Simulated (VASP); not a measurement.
# Li3Pb (Fm-3m) in VASP: notebook, part 2 of 2

VASP 6.6.1. Earlier steps stand in the parts before.

## (4) Single point, PBEsol

File INCAR:

```
PREC = Accurate
ENCUT = 520
EDIFF = 1E-6
ISMEAR = 1
SIGMA = 0.025
LREAL = False
LASPH = True
NELM = 60
ALGO = Normal
ISIF = 2
LWAVE = False
LCHARG = False
GGA = PS
NBANDS = 20
```

File KPOINTS:

```
Automatic mesh
0
Gamma
  6 6 6
```

File POSCAR:

```
Li3Pb
1.0
    0.0000000000      3.3435000000      3.3435000000
    3.3435000000      0.0000000000      3.3435000000
    3.3435000000      3.3435000000      0.0000000000
Li Pb
3 1
Direct
    0.5000000000      0.5000000000      0.5000000000
    0.2500000000      0.2500000000      0.2500000000
    0.7500000000      0.7500000000      0.7500000000
    0.0000000000      0.0000000000      0.0000000000
```

Potentials or basis: VASP PAW PBE potentials, release 64 (Li_sv, Pb_d).

On the command line:

```bash
cat potpaw_PBE.64/Li_sv/POTCAR potpaw_PBE.64/Pb_d/POTCAR > POTCAR
mpirun -np 1 vasp_std > vasp.out
```

OUTCAR:

```text
PREC = Accurate
   ENCUT = 520
   EDIFF = 1E-6
   ISMEAR = 1
   LREAL = False
   LASPH = True
   NELM = 60
   ISIF = 2
   GGA = PS

 ion  position               nearest neighbor table
   1  0.500  0.500  0.500-   4 3.34   4 3.34   4 3.34   4 3.34   4 3.34   4 3.34
   2  0.250  0.250  0.250-   4 2.90   4 2.90   4 2.90   4 2.90
   3  0.750  0.750  0.750-   4 2.90   4 2.90   4 2.90   4 2.90
   4  0.000  0.000  0.000-   3 2.90   3 2.90   3 2.90   2 2.90   3 2.90   2 2.90   2 2.90   2 2.90
                             1 3.34   1 3.34   1 3.34   1 3.34   1 3.34   1 3.34

  LATTYP: Found a face centered cubic cell.
 ALAT       =     6.6870000000

  Lattice vectors:

 A1 = (   0.0000000000,   3.3435000000,   3.3435000000)
 A2 = (   3.3435000000,   0.0000000000,   3.3435000000)
 A3 = (   3.3435000000,   3.3435000000,   0.0000000000)

Analysis of symmetry for initial positions (statically):
=====================================================================
 Subroutine PRICEL returns:
 Original cell was already a primitive cell.

 Routine SETGRP: Setting up the symmetry group for a
 face centered cubic supercell.

 Subroutine GETGRP returns: Found 48 space group operations
 (whereof 48 operations were pure point group operations)
 out of a pool of 48 trial point group operations.

The static configuration has the point symmetry O_h .

Analysis of symmetry for dynamics (positions and initial velocities):
=====================================================================
 Subroutine PRICEL returns:
 Original cell was already a primitive cell.

 Routine SETGRP: Setting up the symmetry group for a
 face centered cubic supercell.

 Subroutine GETGRP returns: Found 48 space group operations
 (whereof 48 operations were pure point group operations)
[... 111 lines left out ...]
   EFERMI =   0.00;   METHOD = LEGACY
   ISMEAR =     1;   SIGMA  =   0.03  broadening in eV -4-tet -1-fermi 0-gaus
   EFERMI_NEDOS =   21; number of points for ismear=-14 and -15
   IALGO  =     38    algorithm
   IMIX   =      4    mixing-type and parameters
     AMIX     =   0.40;   BMIX     =  1.00
     AMIX_MAG =   1.60;   BMIX_MAG =  1.00
  volume/ion in A,a.u.               =      18.69       126.12
  Fermi-wavevector in a.u.,A,eV,Ry     =   1.105196  2.088518 16.618959  1.221459
  Thomas-Fermi vector in A             =   2.241680
   LORBIT       =      0    0 simple, 1 ext, 2 COOP (PROOUT), +10 PAW based schemes
   GGA     = PS    functional components
   LHFCALC =     F    Hartree Fock is set to
   AEXX    =    0.0000 exact exchange contribution
   IVDW    =     0    specifies the selected vdW correction
   LEPSILON=     F    determine dielectric tensor
   LRPA    =     F    only Hartree local field effects (RPA)
 non-spin polarized calculation
 Methfessel and Paxton  Order N= 1 SIGMA  =   0.03
  energy-cutoff  :      520.00
  volume of cell :       74.75
 maximum number of plane-waves:      2044
   NGX = 17   NGY = 17   NGZ = 17

 number of electron      23.0000033 magnetization

 Free energy of the ion-electron system (eV)
  ---------------------------------------------------
  ext. energy  EPLUGINS =         0.00000000
  ---------------------------------------------------
  free energy    TOTEN  =       -11.27863704 eV

  energy without entropy =      -11.27799844  energy(sigma->0) =      -11.27842417

 E-fermi :   3.3956     XC(G=0):  -8.7965

 val. band max:        3.2639271155   @ k =   0.1667   0.1667   0.0000
 cond. band min:       3.4020042606   @ k =   0.3333   0.1667   0.0000
 fundamental gap:      0.1380771451
 Fermi energy:         3.3956253735

 k-point     1 :       0.0000    0.0000    0.0000
  band No.  band energies     occupation
      1     -42.3238      2.00000
      2     -41.8433      2.00000
      3     -41.8361      2.00000
      4     -12.6938      2.00000
      5     -12.6938      2.00000
      6     -12.6938      2.00000
[... 357 lines left out ...]
     19      12.6830      0.00000
     20      13.3889      0.00000

------------------------ aborting loop because EDIFF is reached ----------------------------------------

  FORCE on cell =-STRESS in cart. coord.  units (eV):
  Direction    XX          YY          ZZ          XY          YZ          ZX
  --------------------------------------------------------------------------------------
  -------------------------------------------------------------------------------------
  Total       -0.4103014     -0.4103014     -0.4103014      0.0000000     -0.0000000      0.0000000
  in kB       -8.7938604     -8.7938604     -8.7938604      0.0000000     -0.0000000      0.0000000
  external PRESSURE =      -8.7938604 kB  Pullay stress =       0.0000000 kB

 VOLUME and BASIS-vectors are now :
 -----------------------------------------------------------------------------
  energy-cutoff  :      520.00
  volume of cell :       74.75
      direct lattice vectors                 reciprocal lattice vectors
     0.000000000  3.343500000  3.343500000    -0.149543891  0.149543891  0.149543891
     3.343500000  0.000000000  3.343500000     0.149543891 -0.149543891  0.149543891
     3.343500000  3.343500000  0.000000000     0.149543891  0.149543891 -0.149543891

 POSITION                                       TOTAL-FORCE (eV/Angst)
 -----------------------------------------------------------------------------------
      3.34350      3.34350      3.34350         0.000000     -0.000000     -0.000000
      1.67175      1.67175      1.67175         0.000000     -0.000000      0.000000
      5.01525      5.01525      5.01525        -0.000000      0.000000     -0.000000
      0.00000      0.00000      0.00000         0.000000     -0.000000     -0.000000
 -----------------------------------------------------------------------------------
    total drift:                               -0.000000      0.000000      0.000000

  FREE ENERGIE OF THE ION-ELECTRON SYSTEM (eV)
  ---------------------------------------------------
  free  energy   TOTEN  =       -11.2786370429 eV

  energy  without entropy=      -11.2779984366  energy(sigma->0) =      -11.27842417
```

Wall time 10 s (1 thread of Intel Xeon 6975P-C (Granite Rapids), shared host); peak memory 0.2 GiB.

What came out:

```
Free energy            : -11.2786 eV
Band gap on the k mesh : zero (an odd number of electrons rules out a gap without spin polarisation)
```

Caveat: the cutoff is under 1.25 times the usual one of these potentials, so pressure, stress and relaxed cells hold a basis-set (Pulay) error; the PAW data sets were made with another functional, which shifts forces and pressure a little; spin-orbit coupling is left out, which moves the levels of the heavy elements.

## (5) The runs side by side

| smearing | gap on the mesh (eV) |
| --- | --- |
| methfessel-paxton 0.1 eV | none |
| methfessel-paxton 0.05 eV | none |
| methfessel-paxton 0.025 eV | none |

Alike in all rows: task single point; level PBEsol; potentials or basis VASP PAW PBE potentials, release 64 (Li_sv, Pb_d); no spin polarisation; cell as given; k mesh 6 × 6 × 6; cutoff (eV) 520.

No run on this cell finds a gap.

Caveats: the cutoff is under 1.25 times the usual one of these potentials, so pressure, stress and relaxed cells hold a basis-set (Pulay) error; the PAW data sets were made with another functional, which shifts forces and pressure a little; spin-orbit coupling is left out, which moves the levels of the heavy elements.

Absolute energies hang on the potentials; compare differences alone.
